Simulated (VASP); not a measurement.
# Ag (Fm-3m) in VASP: single point with PBE

Aim: the single point of Ag with PBE.

All numbers are computed with VASP 6.6.1; they aren't measurements. Logs are shortened: lines on timing, memory, paths and dates and some standing lists are left out, and cuts for length are marked.

### 1 The structure

It takes space group Fm-3m (No. 225, cubic). Conventional cell: a = 4.085 Å, b = 4.085 Å, c = 4.085 Å, α = 90.00°, β = 90.00°, γ = 90.00°. Ag (site symmetry m-3m) has 12 Ag at 2.89 Å as nearest neighbours.

### 2 Single point, PBE, non-collinear spin, zero start, spin-orbit coupling

The input, INCAR:

```
PREC = Accurate ; ENCUT = 520
EDIFF = 1E-6 ; ISMEAR = -1
SIGMA = 0.05 ; LREAL = F
LASPH = T ; NELM = 150
ALGO = Normal ; ISIF = 2
LWAVE = F ; LCHARG = F
MAGMOM = 0 0 0 ; LORBIT = 11
LSORBIT = T ; GGA_COMPAT = F
LORBMOM = T ; LMAXMIX = 4
GGA = PE ; NBANDS = 22
```

The input, KPOINTS:

```
regular mesh
0
Gamma
  12 12 12
```

The input, POSCAR:

```
Ag
1.0
    0.0000000000      2.0427500000      2.0427500000
    2.0427500000      0.0000000000      2.0427500000
    2.0427500000      2.0427500000      0.0000000000
Ag
1
Direct
    0.0000000000      0.0000000000      0.0000000000
```

Potentials or basis: VASP PAW PBE potentials, release 64 (Ag).

Started as:

```console
> cat potpaw_PBE.64/Ag/POTCAR > POTCAR
> mpirun -np 1 vasp_ncl > vasp.out
```

OUTCAR:

```text
PREC = Accurate
   ENCUT = 520
   EDIFF = 1E-6
   ISMEAR = -1
   LREAL = F
   LASPH = T
   NELM = 150
   ISIF = 2
   LORBIT = 11
   LSORBIT = T
   GGA = PE

 ion  position               nearest neighbor table
   1  0.000  0.000  0.000-

  LATTYP: Found a face centered cubic cell.
 ALAT       =     4.0855000000

  Lattice vectors:

 A1 = (   0.0000000000,   2.0427500000,   2.0427500000)
 A2 = (   2.0427500000,   0.0000000000,   2.0427500000)
 A3 = (   2.0427500000,   2.0427500000,   0.0000000000)

Analysis of symmetry for initial positions (statically):
=====================================================================
 Subroutine PRICEL returns:
 Original cell was already a primitive cell.

 Routine SETGRP: Setting up the symmetry group for a
 face centered cubic supercell.

 Subroutine GETGRP returns: Found 48 space group operations
[... 9 lines left out ...]

 Routine SETGRP: Setting up the symmetry group for a
 face centered cubic supercell.

 Subroutine GETGRP returns: Found 48 space group operations
 (whereof 48 operations were pure point group operations)
 out of a pool of 48 trial point group operations.

The dynamic configuration has the point symmetry O_h .

Analysis of structural, dynamic, and magnetic symmetry:
=====================================================================
 Subroutine PRICEL returns:
 Original cell was already a primitive cell.

 Routine SETGRP: Setting up the symmetry group for a
 face centered cubic supercell.

 Subroutine GETGRP returns: Found 48 space group operations
 (whereof 48 operations were pure point group operations)
 out of a pool of 48 trial point group operations.

The overall configuration has the point symmetry O_h .

 Subroutine INISYM returns: Found 48 space group operations
[... 5 lines left out ...]
                                     Primitive cell

  volume of cell :      17.0481

  direct lattice vectors                    reciprocal lattice vectors
     0.000000000  2.042750000  2.042750000    -0.244768082  0.244768082  0.244768082
     2.042750000  0.000000000  2.042750000     0.244768082 -0.244768082  0.244768082
     2.042750000  2.042750000  0.000000000     0.244768082  0.244768082 -0.244768082

  length of vectors
     2.888884755  2.888884755  2.888884755     0.423950755  0.423950755  0.423950755

  position of ions in fractional coordinates (direct lattice)
     0.000000000  0.000000000  0.000000000

  ion indices of the primitive-cell ions
   primitive index   ion index
                 1           1

----------------------------------------------------------------------------------------

 KPOINTS: regular mesh

Automatic generation of k-mesh.
 Grid dimensions read from file:
 generate k-points for:   12   12   12

 Generating k-lattice:

  Cartesian coordinates                     Fractional coordinates (reciprocal lattice)
    -0.020397340  0.020397340  0.020397340     0.083333333  0.000000000  0.000000000
     0.020397340 -0.020397340  0.020397340     0.000000000  0.083333333  0.000000000
     0.020397340  0.020397340 -0.020397340     0.000000000  0.000000000  0.083333333

  Length of vectors
     0.035329230  0.035329230  0.035329230

  Shift w.r.t. Gamma in fractional coordinates (k-lattice)
     0.000000000  0.000000000  0.000000000

 Subroutine IBZKPT returns following result:
 ===========================================

 Found     72 irreducible k-points:

 Following reciprocal coordinates:
            Coordinates               Weight
  0.000000  0.000000  0.000000      1.000000
  0.083333  0.000000  0.000000      8.000000
  0.166667  0.000000  0.000000      8.000000
  0.250000  0.000000  0.000000      8.000000
  0.333333  0.000000  0.000000      8.000000
  0.416667  0.000000  0.000000      8.000000
[... 16 lines left out ...]
  0.500000  0.166667  0.000000     24.000000
 -0.416667  0.166667  0.000000     24.000000
 [... further k-points ...]
   k-points           NKPTS =     72   k-points in BZ     NKDIM =     72   number of bands    NBANDS=     22
   number of dos      NEDOS =    301   number of ions     NIONS =      1
   total plane-waves  NPLWV =  13824
   dimension x,y,z NGX =    24 NGY =   24 NGZ =   24
   dimension x,y,z NGXF=    48 NGYF=   48 NGZF=   48
   ions per type =               1
   NGX,Y,Z   is equivalent  to a cutoff of  13.81, 13.81, 13.81 a.u.
   NGXF,Y,Z  is equivalent  to a cutoff of  27.62, 27.62, 27.62 a.u.
 SYSTEM =  unknown system
   PREC   = accura    normal or accurate (medium, high low for compatibility)
   ISTART =      0    job   : 0-new  1-cont  2-samecut
   ICHARG =      2    charge: 1-file 2-atom 10-const
   ISPIN  =      1    spin polarized calculation?
   LNONCOLLINEAR =      T non collinear calculations
   LSORBIT =      T    spin-orbit coupling
   LASPH  =      T    aspherical Exc in radial PAW
   ENCUT  =  520.0 eV  38.22 Ry    6.18 a.u.   5.37  5.37  5.37*2*pi/ulx,y,z
   NELM   =    150;   NELMIN=  2; NELMDL= -5     # of ELM steps
   EDIFF  = 0.1E-05   stopping-criterion for ELM
   LREAL  =      F    real-space projection
   EDIFFG = 0.1E-04   stopping-criterion for IOM
   NSW    =      0    number of steps for IOM
   IBRION =     -1    ionic relax: 0-MD 1-quasi-New 2-CG
   NFREE  =      0    steps in history (QN), initial steepest desc. (CG)
   ISIF   =      2    stress and relaxation
   ISYM   =      2    0-nonsym 1-usesym 2-fastsym
   POTIM  = 0.5000    time-step for ionic-motion
   TEBEG  =    0.0;   TEEND  =   0.0 temperature during run
   PSTRESS=    0.0 pullay stress
   NELECT =      11.0000    total number of electrons
   NUPDOWN=      -1.0000    fix difference up-down
   EMIN   =  10.00;   EMAX   =-10.00  energy-range for DOS
   EFERMI =   0.00;   METHOD = LEGACY
   ISMEAR =    -1;   SIGMA  =   0.05  broadening in eV -4-tet -1-fermi 0-gaus
   EFERMI_NEDOS =   21; number of points for ismear=-14 and -15
   IALGO  =     38    algorithm
   IMIX   =      4    mixing-type and parameters
     AMIX     =   0.40;   BMIX     =  1.00
     AMIX_MAG =   1.60;   BMIX_MAG =  1.00
  volume/ion in A,a.u.               =      17.05       115.05
  Fermi-wavevector in a.u.,A,eV,Ry     =   1.414644  2.673290 27.228221  2.001218
  Thomas-Fermi vector in A             =   2.536165
   LORBIT       =     11    0 simple, 1 ext, 2 COOP (PROOUT), +10 PAW based schemes
   GGA     = PE    functional components
   LHFCALC =     F    Hartree Fock is set to
   AEXX    =    0.0000 exact exchange contribution
   IVDW    =     0    specifies the selected vdW correction
   LEPSILON=     F    determine dielectric tensor
   LRPA    =     F    only Hartree local field effects (RPA)
  energy-cutoff  :      520.00
  volume of cell :       17.05
 maximum number of plane-waves:       954
 NGX is ok and might be reduce to    24
   NGX = 11   NGY = 11   NGZ = 11

 number of electron      11.0000000 magnetization       0.0000000      0.0000000      0.0000000

 number of electron      10.9999999 magnetization      -0.0000000      0.0000000      0.0000000

 number of electron      10.9999999 magnetization       0.0000000     -0.0000000     -0.0000000

 Free energy of the ion-electron system (eV)
  ---------------------------------------------------
  ext. energy  EPLUGINS =         0.00000000
  ---------------------------------------------------
  free energy    TOTEN  =        -2.73022465 eV

  energy without entropy =       -2.72741224  energy(sigma->0) =       -2.72881845

 E-fermi :   8.3775     XC(G=0): -12.2114

 val. band max:        8.2428790593   @ k =   0.5000   0.3333   0.1667
 cond. band min:       8.4117068978   @ k =   0.5000   0.0833   0.0000
 fundamental gap:      0.1688278384
 Fermi energy:         8.3774991786

 k-point     1 :       0.0000    0.0000    0.0000
  band No.  band energies     occupation
      1       0.6629      1.00000
      2       0.6629      1.00000
      3       3.4471      1.00000
      4       3.4471      1.00000
      5       3.4471      1.00000
      6       3.4471      1.00000
[... 14 lines left out ...]
     21      32.8423      0.00000
     22      32.8423      0.00000

 k-point     2 :       0.0833    0.0000    0.0000
  band No.  band energies     occupation
      1       0.8781      1.00000
      2       0.8781      1.00000
      3       3.4410      1.00000
      4       3.4410      1.00000
      5       3.4863      1.00000
      6       3.4863      1.00000
[... 14 lines left out ...]
     21      32.5647      0.00000
     22      32.5647      0.00000

 k-point     3 :       0.1667    0.0000    0.0000
  band No.  band energies     occupation
      1       1.4564      1.00000
      2       1.4564      1.00000
      3       3.4375      1.00000
      4       3.4375      1.00000
      5       3.5561      1.00000
      6       3.5561      1.00000
[... 14 lines left out ...]
     21      31.3555      0.00000
     22      31.3555      0.00000

 k-point     4 :       0.2500    0.0000    0.0000
  band No.  band energies     occupation
      1       2.0307      1.00000
      2       2.0307      1.00000
      3       3.5606      1.00000
      4       3.5606      1.00000
      5       3.8039      1.00000
      6       3.8039      1.00000
[... 14 lines left out ...]
     21      31.3233      0.00000
     22      31.3233      0.00000

 k-point     5 :       0.3333    0.0000    0.0000
  band No.  band energies     occupation
      1       2.1350      1.00000
      2       2.1350      1.00000
      3       3.4883      1.00000
      4       3.4883      1.00000
      5       3.9401      1.00000
      6       3.9401      1.00000
[... 417 lines left out ...]
 k-point    22 :       0.4167    0.1667    0.0000
  band No.  band energies     occupation
      1       2.4491      1.00000
      2       2.4491      1.00000
      3       3.3572      1.00000
      4       3.3572      1.00000
      5       3.8753      1.00000
      6       3.8753      1.00000
[... 14 lines left out ...]
     21      33.1525      0.00000
     22      33.1525      0.00000

 k-point    23 :       0.5000    0.1667    0.0000
  band No.  band energies     occupation
      1       2.4047      1.00000
      2       2.4047      1.00000
      3       3.2932      1.00000
      4       3.2932      1.00000
      5       3.9942      1.00000
      6       3.9942      1.00000
[... 14 lines left out ...]
     21      33.3788      0.00000
     22      33.3828      0.00000

 k-point    24 :      -0.4167    0.1667    0.0000
  band No.  band energies     occupation
      1       2.4418      1.00000
      2       2.4418      1.00000
      3       3.2851      1.00000
      4       3.2851      1.00000
      5       3.9815      1.00000
      6       3.9815      1.00000
[... 14 lines left out ...]
     21      32.8453      0.00000
     22      32.8453      0.00000

 [... further k-points ...]
[... 5 lines left out ...]
  --------------------------------------------------------------------------------------
  -------------------------------------------------------------------------------------
  Total        0.4880388      0.4880388      0.4880388      0.0000000     -0.0000000     -0.0000000
  in kB       45.8658310     45.8658310     45.8658310      0.0000000     -0.0000000     -0.0000000
  external PRESSURE =      45.8658310 kB  Pullay stress =       0.0000000 kB

 VOLUME and BASIS-vectors are now :
 -----------------------------------------------------------------------------
  energy-cutoff  :      520.00
  volume of cell :       17.05
      direct lattice vectors                 reciprocal lattice vectors
     0.000000000  2.042750000  2.042750000    -0.244768082  0.244768082  0.244768082
     2.042750000  0.000000000  2.042750000     0.244768082 -0.244768082  0.244768082
     2.042750000  2.042750000  0.000000000     0.244768082  0.244768082 -0.244768082

 POSITION                                       TOTAL-FORCE (eV/Angst)
 -----------------------------------------------------------------------------------
      0.00000      0.00000      0.00000         0.000000      0.000000      0.000000
 -----------------------------------------------------------------------------------
    total drift:                               -0.000000      0.000000     -0.000000

  FREE ENERGIE OF THE ION-ELECTRON SYSTEM (eV)
  ---------------------------------------------------
  free  energy   TOTEN  =        -2.7302246473 eV

  energy  without entropy=       -2.7274122439  energy(sigma->0) =       -2.72881845

 orbital moment (x)

 # of ion     p       d       tot
 ----------------------------------------
  1        -0.000   0.000   0.000
 ----------------------------------------
           -0.000   0.000   0.000

 orbital moment (y)

 # of ion     p       d       tot
 ----------------------------------------
  1        -0.000   0.000   0.000
 ----------------------------------------
           -0.000   0.000   0.000

 orbital moment (z)

 # of ion     p       d       tot
 ----------------------------------------
  1         0.000   0.000   0.000
 ----------------------------------------
            0.000   0.000   0.000

 Spin-Orbit-Coupling matrix elements

 Ion:    1  E_soc:     -0.0542405
 l=   1
     0.0000000    -0.0019934    -0.0019934
    -0.0019934     0.0000000    -0.0019934
    -0.0019934    -0.0019934     0.0000000
 l=   2
     0.0000000    -0.0014931     0.0000000    -0.0014931    -0.0055535
    -0.0014931     0.0000000    -0.0041651    -0.0014931    -0.0013884
     0.0000000    -0.0041651     0.0000000    -0.0041651     0.0000000
    -0.0014931    -0.0014931    -0.0041651     0.0000000    -0.0013884
    -0.0055535    -0.0013884     0.0000000    -0.0013884     0.0000000
 l=   3
     0.0000000     0.0000000     0.0000000     0.0000000     0.0000000     0.0000000     0.0000000
     0.0000000     0.0000000     0.0000000     0.0000000     0.0000000     0.0000000     0.0000000
     0.0000000     0.0000000     0.0000000     0.0000000     0.0000000     0.0000000     0.0000000
     0.0000000     0.0000000     0.0000000     0.0000000     0.0000000     0.0000000     0.0000000
     0.0000000     0.0000000     0.0000000     0.0000000     0.0000000     0.0000000     0.0000000
     0.0000000     0.0000000     0.0000000     0.0000000     0.0000000     0.0000000     0.0000000
     0.0000000     0.0000000     0.0000000     0.0000000     0.0000000     0.0000000     0.0000000

 total charge

# of ion       s       p       d       tot
------------------------------------------
    1        0.422   0.300   9.157   9.879

 magnetization (x)

# of ion       s       p       d       tot
------------------------------------------
    1        0.000   0.000   0.000   0.000

 magnetization (y)

# of ion       s       p       d       tot
------------------------------------------
    1        0.000   0.000   0.000   0.000

 magnetization (z)

# of ion       s       p       d       tot
------------------------------------------
    1        0.000   0.000  -0.000  -0.000
```

It took 43 s on 1 thread of AMD EPYC 7R13 (Zen 3), shared host; peak memory 0.19 GiB.

Results:

```
Free energy                                           : -2.7302 eV
Pressure                                              : 4.6 GPa
Net moment                                            : 0.00 μB per cell
Valence electrons inside the program's atomic spheres : Ag 9.88
```

Moments on the atoms (μB; x, y, z):
```
Ag  0.00 0.00 0.00
```
